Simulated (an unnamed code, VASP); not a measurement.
# Cross-check of AlFe2B2 between VASP and the unnamed code, part 2 of 2

Aim: how closely do two programs agree when they are given the same cell, functional and k mesh?  The cell comes out of the VASP series on this material, whose earlier steps may have relaxed, scaled or displaced it; both programs get it as it stands.

VASP 6.6.1 and the unnamed code.

So far: Set-up; VASP: relaxation of cell and atoms, PBEsol.

## 3. The unnamed code: relaxation of cell and atoms, PBEsol

Level of this step: the unnamed code beside VASP: Kohn-Sham DFT, plane waves, PBEsol (unnamed code).

The unnamed code runs on its default PAW (the set named soft_2) files.

The same cell, functional, mesh and smearing now go to the unnamed code, which takes its cutoff from its data sets.

Contents of input.yaml:

```yaml
crystal:
  lattice:
    - [1.4467979162, -5.5032013923, 0.0]
    - [1.4467979162, 5.5032013923, 0.0]
    - [0.0, 0.0, 2.7909249696]
  atoms:
    - { symbol: Fe, position: [0.3539388093, 0.6460611907, 0.5], spin: 3.0 }
    - { symbol: Fe, position: [0.6460611907, 0.3539388093, 0.5], spin: 3.0 }
    - { symbol: Al, position: [0.0, 0.0, 0.0] }
    - { symbol: B, position: [0.2058307451, 0.7941692549, 0.0] }
    - { symbol: B, position: [0.7941692549, 0.2058307451, 0.0] }
hamiltonian:
  xc: pbesol
  pseudopotentials: { kind: paw }
magnetization:
  spin_polarized: true
kpoints:
  mp_grid: { grid: [10, 10, 10] }
scf:
  occupations: { method: methfessel_paxton, width: 0.1 }
relax:
  f_tol: 0.01
  max_steps: 60
  cell: { stress_tol: 0.05 }
output:
  forces: true
  stress: true
```

On the command line:

```console
$ dft run input.yaml --threads 4 --pin off --max-ram 9216MiB --backend cpu --events-out ev --progress --plain --runs-dir out
```

Numbers of over 12 decimals in the logs are rounded to 6 here.

The log of the run:

```text
Engine: dft, aarch64-unknown-linux-gnu
Pseudopotentials: kind: paw
Pseudopotential: Fe, paw, valence charge 16, recommended cutoff 420 eV (normal), Fe.paw
Pseudopotential: Al, paw, valence charge 3, recommended cutoff 420 eV (normal), Al.paw
Pseudopotential: B, paw, valence charge 3, recommended cutoff 420 eV (normal), B.paw
Functional definition: PBEsol
  exchange = pbesol_x
  correlation = pbesol_c
Crystal: 5 atoms, lattice volume = 44.443 Å³
Basis set: ecut = 420 eV, 871 PW (Γ), exchange–correlation on 80×80×40 points (8 copies of the dense FFT grid, shifted against one another)
Bands: 29, of which v1, the nominal top of the filled ones, is band 21 counted from 1 (20 counted from 0)
Symmetry: 8 space group operations
Space group: Cmmm (ITA 65), of the structure as read, at distance tolerance 3.5e-5 Å
Magnetic group: BNS 65.481 (UNI 579), of the structure as read, at distance tolerance 3.5e-5 Å
k-points: 186 of 1000
Non-local potential: Fe, projectors of the file, l = 0: 3, l = 1: 2, l = 2: 3, l = 3: 1
Non-local potential: Al, projectors of the file, l = 0: 2, l = 1: 2, l = 2: 1
Non-local potential: B, projectors of the file, l = 0: 2, l = 1: 2, l = 2: 1
PAW form: soft (Blöchl's): semilocal exchange-correlation on the pseudo side does not see the compensation charge
PAW frozen core: Fe, regenerated for the run's functional, and the local potential with it (the file was generated under x = pbe(κ = 0.804, μ = 0.219515), c = pbe(β = 0.066725))
PAW frozen core: Al, regenerated for the run's functional, and the local potential with it (the file was generated under x = pbe(κ = 0.804, μ = 0.219515), c = pbe(β = 0.066725))
PAW frozen core: B, regenerated for the run's functional, and the local potential with it (the file was generated under x = pbe(κ = 0.804, μ = 0.219515), c = pbe(β = 0.066725))
PAW one-centre angular grid: Fe, 590 points (default); XC on 64 Gauss nodes
PAW one-centre angular grid: Al, 110 points (default); XC on 64 Gauss nodes
PAW one-centre angular grid: B, 110 points (default); XC on 64 Gauss nodes
Initial density: superposition of atomic densities (chi_scale 0.1, normalization cell)
Starting moments: Σ|m| = 6 μB on 2 of 5 sites
Initial wavefunctions: pseudopotential atomic-orbital guess
Functional: x = pbesol(κ = 0.804, μ = 0.123457), c = pbesol(β = 0.046)
SCF iter   1: F=—  HF=-9730.334083 eV  |F-HF|=—  |Δ(HF+E_count)|=         —  Δρ=1.17e-1 (↑1.17e-1 ↓5.64e-2)  dr2=1.28e1  dr2_m=7.48e-1  M=4.107 μB ∫|m|=4.851 μB  β_m=0.30  ethr=3.10e-3  ⟨swp⟩=5.9  Hψ=44395  notcnv=0
Mixer restart at iter 1: flushing history
preconditioner: auto → Kerker (q_TF=auto, 2.692 Å⁻¹)  [metal: Δε(μ)=0.005 eV  Ē_g=9.339 eV  σ=0.100 eV  W_gap=0.03  n_scr=14 (ndim 8)  ℏωp=27.9 eV  f_vac=0.000  D(μ)=1.70/eV (n_scr^D=14)]
spin=Collinear: Kerker preconditioning applied to the charge; magnetization (m = ρ↑ − ρ↓) channel mixes plain (no charge-response kernel on spin).
SCF iter   2: F=—  HF=-9727.020463 eV  |F-HF|=—  |Δ(HF+E_count)|=    3.31e0  Δρ=4.99e-2 (↑4.99e-2 ↓3.24e-2)  dr2=2.95e0  dr2_m=4.56e-1  M=3.901 μB ∫|m|=4.705 μB  β_m=0.38  ethr=3.10e-3  ⟨swp⟩=3.4  Hψ=24788  notcnv=0  defer=800
SCF iter   3: F=—  HF=-9727.882070 eV  |F-HF|=—  |Δ(HF+E_count)|=   8.62e-1  Δρ=4.05e-2 (↑2.75e-2 ↓4.05e-2)  dr2=1.11e0  dr2_m=4.11e-1  M=3.569 μB ∫|m|=4.322 μB  β_m=0.58  ethr=3.10e-3  ⟨swp⟩=2.0  Hψ=15877  notcnv=0  defer=814
SCF iter   4: F=—  HF=-9729.594759 eV  |F-HF|=—  |Δ(HF+E_count)|=    1.71e0  Δρ=3.66e-2 (↑1.33e-2 ↓3.66e-2)  dr2=5.53e-1  dr2_m=2.33e-1  M=3.018 μB ∫|m|=3.595 μB  β_m=0.36  ethr=2.72e-3  ⟨swp⟩=2.4  Hψ=16200  notcnv=0  defer=819
SCF iter   5: F=—  HF=-9729.832161 eV  |F-HF|=—  |Δ(HF+E_count)|=   2.37e-1  Δρ=2.24e-2 (↑2.24e-2 ↓6.94e-3)  dr2=1.43e-1  dr2_m=7.22e-2  M=2.790 μB ∫|m|=3.197 μB  β_m=0.87  ethr=1.35e-3  ⟨swp⟩=2.6  Hψ=18761  notcnv=0  defer=834
SCF iter   6: F=—  HF=-9729.867498 eV  |F-HF|=—  |Δ(HF+E_count)|=         —  Δρ=1.28e-2 (↑1.28e-2 ↓1.01e-2)  dr2=7.39e-3  dr2_m=5.07e-2  M=2.428 μB ∫|m|=2.690 μB  β_m=0.87  ethr=3.49e-4  ⟨swp⟩=2.1  Hψ=16311  notcnv=0  defer=829
Mixer restart at iter 6: flushing history
SCF iter   7: F=—  HF=-9729.867578 eV  |F-HF|=—  |Δ(HF+E_count)|=   7.97e-5  Δρ=7.12e-3 (↑1.47e-3 ↓7.12e-3)  dr2=1.12e-2  dr2_m=6.83e-3  M=2.386 μB ∫|m|=2.627 μB  β_m=0.93  ethr=1.80e-5  ⟨swp⟩=2.0  Hψ=21569  notcnv=0  defer=809
SCF iter   8: F=—  HF=-9729.871762 eV  |F-HF|=—  |Δ(HF+E_count)|=   4.18e-3  Δρ=6.66e-3 (↑6.66e-3 ↓2.67e-3)  dr2=2.39e-2  dr2_m=1.84e-3  M=2.362 μB ∫|m|=2.592 μB  β_m=0.80  ethr=1.80e-5  ⟨swp⟩=2.1  Hψ=21561  notcnv=0  defer=803
SCF iter   9: F=—  HF=-9729.865274 eV  |F-HF|=—  |Δ(HF+E_count)|=   6.49e-3  Δρ=1.68e-4 (↑1.68e-4 ↓1.68e-4)  dr2=2.43e-5  dr2_m=2.29e-6  M=2.356 μB ∫|m|=2.580 μB  β_m=0.90  ethr=1.80e-5  ⟨swp⟩=2.0  Hψ=21258  notcnv=0  defer=812
SCF iter  10: F=—  HF=-9729.865285 eV  |F-HF|=—  |Δ(HF+E_count)|=   1.07e-5  Δρ=1.24e-4 (↑1.24e-4 ↓7.73e-5)  dr2=1.31e-5  dr2_m=2.87e-7  M=2.356 μB ∫|m|=2.580 μB  β_m=0.95  ethr=5.94e-8  ⟨swp⟩=2.0  Hψ=17972  notcnv=0  defer=812
SCF iter  11: F=—  HF=-9729.859383 eV  |F-HF|=—  |Δ(HF+E_count)|=         —  Δρ=7.51e-4 (↑5.05e-4 ↓7.51e-4)  dr2=2.69e-5  dr2_m=1.57e-4  M=2.371 μB ∫|m|=2.593 μB  β_m=0.95  ethr=3.19e-8  ⟨swp⟩=2.1  Hψ=12384  notcnv=0  defer=812
Mixer restart at iter 11: flushing history
iteration 11: the input's own smearing fills from here on; a Gaussian of 0.1 eV has filled iterations ahead of it
SCF iter  12: F=—  HF=-9729.859434 eV  |F-HF|=—  |Δ(HF+E_count)|=   5.07e-5  S|Δr|=    0.00e0  Δρ=5.67e-4 (↑5.67e-4 ↓1.26e-4)  dr2=9.29e-5  dr2_m=3.88e-5  M=2.376 μB ∫|m|=2.599 μB  β_m=0.97  ethr=3.19e-8  ⟨swp⟩=2.3  Hψ=18044  notcnv=0  defer=812
SCF iter  13: F=—  HF=-9729.859535 eV  |F-HF|=—  |Δ(HF+E_count)|=   1.01e-4  S|Δr|=    0.00e0  Δρ=9.55e-4 (↑4.56e-4 ↓9.55e-4)  dr2=6.73e-4  dr2_m=2.98e-5  M=2.381 μB ∫|m|=2.605 μB  β_m=0.39  ethr=3.19e-8  ⟨swp⟩=3.0  Hψ=19901  notcnv=0  defer=812  recentre
SCF iter  14: F=—  HF=-9729.859432 eV  |F-HF|=—  |Δ(HF+E_count)|=   1.03e-4  S|Δr|=    0.00e0  Δρ=2.01e-4 (↑2.01e-4 ↓1.48e-4)  dr2=1.61e-6  dr2_m=1.20e-5  M=2.380 μB ∫|m|=2.604 μB  β_m=0.74  ethr=3.19e-8  ⟨swp⟩=2.9  Hψ=19306  notcnv=0  defer=812
SCF iter  15: F=—  HF=-9729.859436 eV  |F-HF|=—  |Δ(HF+E_count)|=   4.37e-6  S|Δr|=    0.00e0  Δρ=8.81e-6 (↑5.70e-6 ↓8.81e-6)  dr2=1.75e-8  dr2_m=1.58e-8  M=2.384 μB ∫|m|=2.609 μB  β_m=0.81  ethr=3.91e-9  ⟨swp⟩=2.1  Hψ=17567  notcnv=0  defer=812
SCF iter  16: F=-9729.859436 eV  HF=-9729.859436 eV  |F-HF|=8.38e-9  |Δ(HF+E_count)|=   1.27e-8  S|Δr|=    0.00e0  Δρ=3.52e-6 (↑2.24e-6 ↓3.52e-6)  dr2=1.08e-8  dr2_m=4.98e-10  M=2.384 μB ∫|m|=2.609 μB  ethr=4.27e-11  ⟨swp⟩=3.1  Hψ=27658  notcnv=0
SCF 1 converged in 16 iterations: F = -9729.859436 eV  dr2 = 1.08e-8
  greatest PAW one-centre occupation: 1.002 electrons in one spin orbital (limit 2), on the Fe atom at site 1 (counted from 0), in its partial waves of l = 1
relax step   1: F+E_penalty+E_count = -9729.85943633 eV  Δ(F+E_penalty+E_count) = +0.000e0 eV  max|allowed force component| = 4.862e-2 eV/Å  Δτ_max = 0.0000 Å  P = -0.482 GPa  Ω = 44.443 Å³  (16 SCF iters, dr2 threshold 1.00e-7 eV, accepted)
[...]
relax step   2: F+E_penalty+E_count = -9729.85964921 eV  Δ(F+E_penalty+E_count) = -2.129e-4 eV  max|allowed force component| = 2.778e-2 eV/Å  Δτ_max = 0.0010 Å  P = -0.234 GPa  Ω = 44.411 Å³  energy of the carried Pulay correction = +3.231e-5 eV  (5 SCF iters, dr2 threshold 5.00e-7 eV, accepted)
[...]
relax step   3: F+E_penalty+E_count = -9729.85974519 eV  Δ(F+E_penalty+E_count) = -9.598e-5 eV  max|allowed force component| = 3.913e-3 eV/Å  Δτ_max = 0.0013 Å  P = +0.014 GPa  Ω = 44.382 Å³  energy of the carried Pulay correction = +6.232e-5 eV  (6 SCF iters, dr2 threshold 2.12e-7 eV, accepted)
[...]
relax step   4: F+E_penalty+E_count = -9729.85968369 eV  Δ(F+E_penalty+E_count) = +6.150e-5 eV  max|allowed force component| = 3.896e-3 eV/Å  Δτ_max = 0.0000 Å  P = +0.013 GPa  Ω = 44.382 Å³  stress off target by 3.86e-2 GPa  SCF on the basis re-selected at this cell (its energy is not comparable with the rows above)  (6 SCF iters)
basis re-selected at this cell: Δ(F+E_penalty+E_count) = +6.150e-5 eV, ΔP = -0.001 GPa vs the last step (what re-selecting the basis moved, of the pressure what is left beyond the Pulay correction that the steps carried, after the strain that the cell walked since its last selection, with what the two solves' SCF thresholds leave and, on support functions, any second-order correction that the steps lacked; it is no m [...]
SCF converged after 6 iterations
Stability not checked: this state was not tested for a lower state beside it, because cold or Methfessel-Paxton smearing, or corrected tetrahedra, fill the levels in a way that the test cannot read (fill_not_monotonic; see scf.lower_state_search)
Magnetization: 2.3874 μB (21.6937 up, 19.3063 down)
Absolute magnetization: 2.6121 μB (∫|ρ↑−ρ↓|, with the PAW one-centre terms)
Spin contamination: 0.0425 ħ² per cell (⟨S²⟩ above its minimum at these occupations)
Per-site moments (μB) at R_I (Å): [(1.175866, 0.871859), (1.175866, 0.871859), (-0.013017, 0.934034), (-0.00766833, 0.718225), (-0.00766833, 0.718225)]
Free energy (F): -9729.859684 eV
Harris-Foulkes:  -9729.859684 eV  (|F-HF|=3.64e-12)
Internal energy: -9729.860212 eV  (E = F + TS)
E sigma→0 (E₀):  -9729.859816 eV
Entropy (-TS):   0.000528 eV (0.106 meV/atom)
Fermi energy:    16.341197 eV
Step filling:    the computed levels leave a gap of 0.0043 eV = 0.0 smearing widths at the electron count; against every level under it full and every level over it empty, smearing changes F+E_penalty+E_count by +0.038 meV and its σ→0 estimate by -0.095 meV
--- Per-component energies (eV) ---
  E_band       = -423.414824
  E_kinetic    = 841.658053
  E_local      = -5546.834307  (includes V_loc(G=0)·N_el)
  E_nonlocal   = 465.576537
  E_hartree    = 2416.662544
  E_xc         = -344.712726
  E_vxc        = -417.612474  (∫ρ·V_xc dr)
  E_paw        = -3273.036796  (= ΣΔE_a)
  E_vpaw       = -599.529542  (= ΣTr[D̂ρ^β])
  E_aug_tail   = 0.001580  (compensation charges beyond the density's cutoff)
  E_ewald      = -4289.582062
  E_core_change = 0.406964  (= ΣΔE_core)
  E_smearing   = 0.000528  (= −TS)
  E_closure    = -0.000000  (closes the sum)
  Σ components = -9729.859684   (vs F -9729.859684, Δ=0.00e0)
--- Forces (eV/Å), atoms counted from 1 ---
  atom   1  Fe     0.00000000     0.00079296     0.00000000
  atom   2  Fe     0.00000000    -0.00079296     0.00000000
  atom   3  Al     0.00000000     0.00000000     0.00000000
  atom   4  B      0.00000000    -0.00389564     0.00000000
  atom   5  B      0.00000000     0.00389564     0.00000000
  max |Σ_I F_I| component: 1.58e-30 eV/Å
--- Stress (GPa, compression-positive) ---
        0.038613       0.000000       0.000000
        0.000000      -0.001600       0.000000
        0.000000       0.000000       0.003080
  P = ⅓ Tr σ = 0.0134 GPa (0.134 kbar)
--- Relaxed structure (3 steps of the walk, 3 accepted, 1 SCFs on fresh bases) ---
  F+E_penalty+E_count = -9729.85968369 eV   max|allowed force component| = 3.896e-3 eV/Å   (the final SCF, on the basis selected at the relaxed cell)
  cell:  # Å, volume = 44.3818 Å³
    - [1.445404, -5.499430, 0.0]
    - [1.445404, 5.499430, 0.0]
    - [0.0, 0.0, 2.791695]
  atoms:
    - { symbol: Fe, position: [0.353730, 0.646270, 0.5] }
    - { symbol: Fe, position: [0.646270, 0.353730, 0.5] }
    - { symbol: Al, position: [0, 0, 0.0] }
    - { symbol: B, position: [0.205869, 0.794131, 0.0] }
    - { symbol: B, position: [0.794131, 0.205869, 0.0] }
```

The job ended after 27 s (4 threads of Arm Neoverse V1, shared host; peak memory 0.65 GiB; 1.7 min of CPU time).

## 4. Differences

Known differences besides the PAW data sets themselves: both relaxations stop at a tolerance, which leaves soft axes loose, and VASP keeps its plane-wave basis; the data sets hold 41 valence electrons in the unnamed code (default PAW (the set named soft_2) files) and 25 in VASP; the cutoff is 420 eV in the unnamed code and 450 eV in VASP; the unnamed code makes its cores anew for this functional, VASP keeps those of its PBE data sets; VASP leaves aspherical gradient terms in its spheres out (LASPH is not set), the unnamed code keeps them; the unnamed code adds a Pulay correction to the stress that steers its cell, VASP none; site moments are counted in spheres of each program's own size. Total energies have different zeros and are not compared.

The two programs side by side:

| quantity | unnamed code | VASP | difference |
| --- | --- | --- | --- |
| volume (Å³) | 44.38 | 44.44 | -0.14 % |
| edge a after relaxation, in the typed setting (Å) | 5.686 | 5.690 | -0.07 % |
| edge c after relaxation, in the typed setting (Å) | 2.792 | 2.791 | +0.03 % |
| total moment (μB) | 2.39 | 2.36 | +0.03 |
| moment on Fe1 (μB) | 1.18 | 1.21 | -0.04 |
| moment on Fe2 (μB) | 1.18 | 1.21 | -0.04 |

The walks stopped with 0.01 GPa left in the unnamed code and 0.15 GPa in VASP; each walk ends within a tolerance, so the volume difference is uncertain by about these residues over the bulk modulus, most in soft cells.

## 5. Outcome

- difference in volume (relaxation of cell and atoms, PBEsol): -0.14 %

In words: The difference in volume is -0.14 % (relaxation of cell and atoms, PBEsol), within the 1.2 % picked in this series as the mark of a large difference, as far as the stopping tolerances let one tell. How closely two codes agree says nothing of how well the functional describes the real material.

[Lines on the potential files, build, host, timing and source positions are cut from VASP's logs without a mark.]

[Logs are printed without paths, hosts, clocks, repeated set-up lines and the standing remarks that a program may print on its own settings, such as how far it seeks lower states.]

[Hosts, paths, dates, database ids (printed as entryN), source tags and the programs' standing remarks are cut or masked in the printed files.]
